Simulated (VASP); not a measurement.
# ZnPt (P4/mmm) in VASP: further runs

Runs on ZnPt. Level: r2SCAN. Tasks: relaxation of shape and atoms at fixed volume, single point.

All numbers are computed with VASP 6.6.1; they aren't measurements. Logs are shortened: lines on timing, memory, paths and dates and some standing lists are left out, and cuts for length are marked.

## 1. The cell of the first run

It takes space group P4/mmm (No. 123, tetragonal). Conventional cell: a = 2.937 Å, b = 2.937 Å, c = 3.607 Å, α = 90.00°, β = 90.00°, γ = 90.00°. Within 3.7 Å of Zn (site symmetry 4/mmm) lie 8 Pt at 2.75 Å and 6 Zn at 2.94 to 3.61 Å. Within 3.7 Å of Pt (site symmetry 4/mmm) lie 8 Zn at 2.75 Å and 6 Pt at 2.94 to 3.61 Å.

## 2. Relaxation of shape and atoms at fixed volume, r2SCAN (15.56 Å³/atom)

The input, POSCAR:

```
ZnPt
1.0
    2.9372055520      0.0000000000      0.0000000000
    0.0000000000      2.9372055520      0.0000000000
    0.0000000000      0.0000000000      3.6069187087
Zn Pt
1 1
Direct
    0.5000000000      0.5000000000      0.5000000000
    0.0000000000      0.0000000000      0.0000000000
```

The input, INCAR.step1:

```
SYSTEM = ZnPt
PREC     = Accurate       ! precision mode
ENCUT    = 600            ! plane-wave cutoff, eV
ISMEAR   = 0              ! smearing method
SIGMA    = 0.1            ! smearing width, eV
LREAL    = .False.        ! projectors in reciprocal space
LASPH    = .True.         ! aspherical terms in the spheres
NELM     = 80             ! most SCF steps
GGA      = PE             ! functional
ALGO     = Normal         ! electronic algorithm
EDIFF    = 1E-4           ! SCF threshold, eV
LWAVE    = .True.         ! write WAVECAR
LCHARG   = .False.        ! write CHGCAR
```

The input, INCAR.step2:

```
SYSTEM = ZnPt
PREC     = Accurate       ! precision mode
ENCUT    = 600            ! plane-wave cutoff, eV
EDIFF    = 1E-7           ! SCF threshold, eV
ISMEAR   = 0              ! smearing method
SIGMA    = 0.1            ! smearing width, eV
LREAL    = .False.        ! projectors in reciprocal space
LASPH    = .True.         ! aspherical terms in the spheres
NELM     = 80             ! most SCF steps
ALGO     = Normal         ! electronic algorithm
ISIF     = 4              ! what is computed and relaxed
LWAVE    = .False.        ! write WAVECAR
LCHARG   = .False.        ! write CHGCAR
METAGGA  = R2SCAN         ! meta-GGA
LMIXTAU  = .True.       
IBRION   = 2              ! ionic algorithm
NSW      = 50             ! ionic steps
EDIFFG   = -0.01          ! ionic threshold
ISTART   = 1
```

The input, KPOINTS:

```
regular mesh
0
Gamma
  14 14 12
  0 0 0
```

Potentials or basis: VASP PAW PBE potentials, release 64 (Zn, Pt).

Started as:

```sh
cat potpaw_PBE.64/Zn/POTCAR potpaw_PBE.64/Pt/POTCAR > POTCAR
cp INCAR.step1 INCAR
mpirun -np 1 vasp_std > vasp.out
cp INCAR.step2 INCAR
mpirun -np 1 vasp_std > vasp.out
```

OUTCAR:

```text
SYSTEM = ZnPt
   PREC = Accurate
   ENCUT = 600
   EDIFF = 1E-7
   ISMEAR = 0
   LREAL = .False.
   LASPH = .True.
   NELM = 80
   ISIF = 4
   METAGGA = R2SCAN
   IBRION = 2
   NSW = 50
   EDIFFG = -0.01
   ISTART = 1

 ion  position               nearest neighbor table
   1  0.500  0.500  0.500-   2 2.75   2 2.75   2 2.75   2 2.75   2 2.75   2 2.75   2 2.75   2 2.75

   2  0.000  0.000  0.000-   1 2.75   1 2.75   1 2.75   1 2.75   1 2.75   1 2.75   1 2.75   1 2.75

  LATTYP: Found a simple tetragonal cell.
 ALAT       =     2.9372055520
 C/A-ratio  =     1.2280103128

  Lattice vectors:

 A1 = (   2.9372055520,   0.0000000000,   0.0000000000)
 A2 = (   0.0000000000,   2.9372055520,   0.0000000000)
 A3 = (   0.0000000000,   0.0000000000,   3.6069187087)

Analysis of symmetry for initial positions (statically):
=====================================================================
 Subroutine PRICEL returns:
 Original cell was already a primitive cell.

 Routine SETGRP: Setting up the symmetry group for a
 simple tetragonal supercell.

 Subroutine GETGRP returns: Found 16 space group operations
 (whereof 16 operations were pure point group operations)
 out of a pool of 16 trial point group operations.

The static configuration has the point symmetry D_4h.

Analysis of symmetry for dynamics (positions and initial velocities):
=====================================================================
 Subroutine PRICEL returns:
 Original cell was already a primitive cell.

 Routine SETGRP: Setting up the symmetry group for a
 simple tetragonal supercell.

 Subroutine GETGRP returns: Found 16 space group operations
 (whereof 16 operations were pure point group operations)
 out of a pool of 16 trial point group operations.

The dynamic configuration has the point symmetry D_4h.

 Subroutine INISYM returns: Found 16 space group operations
 (whereof 16 operations are pure point group operations),
 and found     1 'primitive' translations

----------------------------------------------------------------------------------------

                                     Primitive cell

  volume of cell :      31.1175

  direct lattice vectors                    reciprocal lattice vectors
     2.937205552  0.000000000  0.000000000     0.340459659  0.000000000  0.000000000
     0.000000000  2.937205552  0.000000000     0.000000000  0.340459659  0.000000000
     0.000000000  0.000000000  3.606918709     0.000000000  0.000000000  0.277244951

  length of vectors
     2.937205552  2.937205552  3.606918709     0.340459659  0.340459659  0.277244951

  position of ions in fractional coordinates (direct lattice)
     0.500000000  0.500000000  0.500000000
     0.000000000  0.000000000  0.000000000

  ion indices of the primitive-cell ions
   primitive index   ion index
                 1           1
                 2           2

----------------------------------------------------------------------------------------

 KPOINTS: regular mesh

Automatic generation of k-mesh.
 Grid dimensions read from file:
 generate k-points for:   14   14   12

 Generating k-lattice:

  Cartesian coordinates                     Fractional coordinates (reciprocal lattice)
     0.024318547  0.000000000  0.000000000     0.071428571  0.000000000  0.000000000
     0.000000000  0.024318547  0.000000000     0.000000000  0.071428571  0.000000000
     0.000000000  0.000000000  0.023103746     0.000000000  0.000000000  0.083333333

  Length of vectors
     0.024318547  0.024318547  0.023103746

  Shift w.r.t. Gamma in fractional coordinates (k-lattice)
     0.000000000  0.000000000  0.000000000

 Subroutine IBZKPT returns following result:
 ===========================================

 Found    252 irreducible k-points:

 Following reciprocal coordinates:
            Coordinates               Weight
  0.000000  0.000000  0.000000      1.000000
  0.071429  0.000000  0.000000      4.000000
  0.142857  0.000000  0.000000      4.000000
  0.214286  0.000000  0.000000      4.000000
  0.285714  0.000000  0.000000      4.000000
  0.357143  0.000000  0.000000      4.000000
[... 16 lines left out ...]
  0.285714  0.214286  0.000000      8.000000
  0.357143  0.214286  0.000000      8.000000
 [... further k-points ...]
   k-points           NKPTS =    252   k-points in BZ     NKDIM =    252   number of bands    NBANDS=     15
   number of dos      NEDOS =    301   number of ions     NIONS =      2
   total plane-waves  NPLWV =  17280
   dimension x,y,z NGX =    24 NGY =   24 NGZ =   30
   dimension x,y,z NGXF=    48 NGYF=   48 NGZF=   60
   ions per type =               1   1
   NGX,Y,Z   is equivalent  to a cutoff of  13.58, 13.58, 13.83 a.u.
   NGXF,Y,Z  is equivalent  to a cutoff of  27.17, 27.17, 27.65 a.u.
 SYSTEM =  ZnPt
   PREC   = accura    normal or accurate (medium, high low for compatibility)
   ISTART =      1    job   : 0-new  1-cont  2-samecut
   ICHARG =      0    charge: 1-file 2-atom 10-const
   ISPIN  =      1    spin polarized calculation?
   LNONCOLLINEAR =      F non collinear calculations
   LSORBIT =      F    spin-orbit coupling
   LASPH  =      T    aspherical Exc in radial PAW
   ENCUT  =  600.0 eV  44.10 Ry    6.64 a.u.   5.87  5.87  7.20*2*pi/ulx,y,z
   NELM   =     80;   NELMIN=  2; NELMDL=  0     # of ELM steps
   EDIFF  = 0.1E-06   stopping-criterion for ELM
   LREAL  =      F    real-space projection
   EDIFFG = -.1E-01   stopping-criterion for IOM
   NSW    =     50    number of steps for IOM
   IBRION =      2    ionic relax: 0-MD 1-quasi-New 2-CG
   NFREE  =      1    steps in history (QN), initial steepest desc. (CG)
   ISIF   =      4    stress and relaxation
   ISYM   =      2    0-nonsym 1-usesym 2-fastsym
   POTIM  = 0.5000    time-step for ionic-motion
   TEBEG  =    0.0;   TEEND  =   0.0 temperature during run
   PSTRESS=    0.0 pullay stress
   NELECT =      22.0000    total number of electrons
   NUPDOWN=      -1.0000    fix difference up-down
   EMIN   =  10.00;   EMAX   =-10.00  energy-range for DOS
   EFERMI =   0.00;   METHOD = LEGACY
   ISMEAR =     0;   SIGMA  =   0.10  broadening in eV -4-tet -1-fermi 0-gaus
   EFERMI_NEDOS =   21; number of points for ismear=-14 and -15
   IALGO  =     38    algorithm
   IMIX   =      4    mixing-type and parameters
     AMIX     =   0.40;   BMIX     =  1.00
     AMIX_MAG =   1.60;   BMIX_MAG =  1.00
  volume/ion in A,a.u.               =      15.56       105.00
  Fermi-wavevector in a.u.,A,eV,Ry     =   1.458414  2.756002 28.939188  2.126970
  Thomas-Fermi vector in A             =   2.575101
   LORBIT       =      0    0 simple, 1 ext, 2 COOP (PROOUT), +10 PAW based schemes
   METAGGA = R2SCAN    functional components
   LHFCALC =     F    Hartree Fock is set to
   AEXX    =    0.0000 exact exchange contribution
   IVDW    =     0    specifies the selected vdW correction
   LEPSILON=     F    determine dielectric tensor
   LRPA    =     F    only Hartree local field effects (RPA)
 conjugate gradient relaxation of ions
 non-spin polarized calculation
 Gauss-broadening in eV      SIGMA  =   0.10
  energy-cutoff  :      600.00
  volume of cell :       31.12
 maximum number of plane-waves:      1064
 NGX is ok and might be reduce to    24
   NGX = 11   NGY = 11   NGZ = 15

--------------------------------------- Ionic step        1  -------------------------------------------

 number of electron      21.9999996 magnetization

 Free energy of the ion-electron system (eV)
  ---------------------------------------------------
  ext. energy  EPLUGINS =         0.00000000
  ---------------------------------------------------
  free energy    TOTEN  =       -61.52452278 eV

  energy without entropy =      -61.52228361  energy(sigma->0) =      -61.52340319

------------------------ aborting loop because EDIFF is reached ----------------------------------------

  FORCE on cell =-STRESS in cart. coord.  units (eV):
  Direction    XX          YY          ZZ          XY          YZ          ZX
  --------------------------------------------------------------------------------------
  -------------------------------------------------------------------------------------
  Total       -2.7966022     -2.7966022     -2.7061382      0.0000000      0.0000000      0.0000000
  in kB     -143.9912990   -143.9912990   -139.3334891      0.0000000      0.0000000      0.0000000
  external PRESSURE =    -142.4386957 kB  Pullay stress =       0.0000000 kB
[... 57 lines left out ...]
  energy  without entropy=      -61.5224333050  energy(sigma->0) =      -61.52353043

--------------------------------------- Ionic step        3  -------------------------------------------

 number of electron      21.9999993 magnetization

 Free energy of the ion-electron system (eV)
  ---------------------------------------------------
  ext. energy  EPLUGINS =         0.00000000
  ---------------------------------------------------
  free energy    TOTEN  =       -61.52469411 eV

  energy without entropy =      -61.52252167  energy(sigma->0) =      -61.52360789

 E-fermi :   6.2352     XC(G=0): -13.4259

 val. band max:        6.1788644721   @ k =   0.2143   0.0000   0.3333
 cond. band min:       6.2437232641   @ k =   0.2857   0.2143   0.5000
 fundamental gap:      0.0648587920
 Fermi energy:         6.2352452457

 k-point     1 :       0.0000    0.0000    0.0000
  band No.  band energies     occupation
      1      -3.7442      2.00000
      2      -1.4217      2.00000
      3      -1.4093      2.00000
      4      -0.7975      2.00000
      5      -0.7975      2.00000
      6      -0.6241      2.00000
      7       1.8752      2.00000
      8       2.3562      2.00000
      9       4.7071      2.00000
     10       4.7071      2.00000
     11       5.2426      2.00000
     12       8.7576      0.00000
     13      14.6533      0.00000
     14      14.9372      0.00000
     15      14.9372      0.00000
[... 397 lines left out ...]
 k-point    24 :       0.3571    0.2143    0.0000
  band No.  band energies     occupation
      1      -1.3177      2.00000
      2      -1.0739      2.00000
      3      -1.0531      2.00000
      4      -0.8974      2.00000
      5      -0.8842      2.00000
      6       0.0594      2.00000
      7       2.6155      2.00000
      8       2.9532      2.00000
      9       3.0125      2.00000
     10       4.1642      2.00000
     11       4.1977      2.00000
     12       8.5437      0.00000
     13      13.2319      0.00000
     14      14.6187      0.00000
     15      16.2313      0.00000

 [... further k-points ...]

------------------------ aborting loop because EDIFF is reached ----------------------------------------

  FORCE on cell =-STRESS in cart. coord.  units (eV):
  Direction    XX          YY          ZZ          XY          YZ          ZX
  --------------------------------------------------------------------------------------
  -------------------------------------------------------------------------------------
  Total       -2.7590439     -2.7590439     -2.7630655      0.0000000      0.0000000      0.0000000
  in kB     -142.0574990   -142.0574990   -142.2645611      0.0000000      0.0000000      0.0000000
  external PRESSURE =    -142.1265197 kB  Pullay stress =       0.0000000 kB
[... 17 lines left out ...]
  FREE ENERGIE OF THE ION-ELECTRON SYSTEM (eV)
  ---------------------------------------------------
  free  energy   TOTEN  =       -61.5246941149 eV

  energy  without entropy=      -61.5225216679  energy(sigma->0) =      -61.52360789

 reached required accuracy - stopping structural energy minimisation
```

It took 18 min on 1 thread of Intel Xeon 8259CL, shared host; peak memory 0.3 GiB.

Results:

```
Free energy               : -61.5247 eV
Energy gained by relaxing : 0.1 meV/atom
Ionic steps               : 3
Pressure after relaxing   : -14.2 GPa
Band gap on the k mesh    : zero (bands 11 and 12 overlap by 4.84 eV)
```

The path:
```tsv
step	energy change (eV)	largest force (eV/Å)	pressure (GPa)	volume (Å³)
1	0.0000	0.0000	-14.24	31.12
2	-0.0001	0.0000	-14.23	31.12
3	-0.0002	0.0000	-14.21	31.12
```

Final structure:
```
CELL_PARAMETERS angstrom
2.93115 0.00000 0.00000
0.00000 2.93115 0.00000
0.00000 0.00000 3.62184
ATOMIC_POSITIONS crystal
Zn 0.50000 0.50000 0.50000
Pt 0.00000 0.00000 0.00000
```

Caveat: the PAW data sets were made with another functional, which shifts forces and pressure a little; spin-orbit coupling is left out, which moves the levels of the heavy elements.

(Continued in part 2 of 2.)

The gap in the log of VASP goes by the Fermi energy; the results here count the filled bands.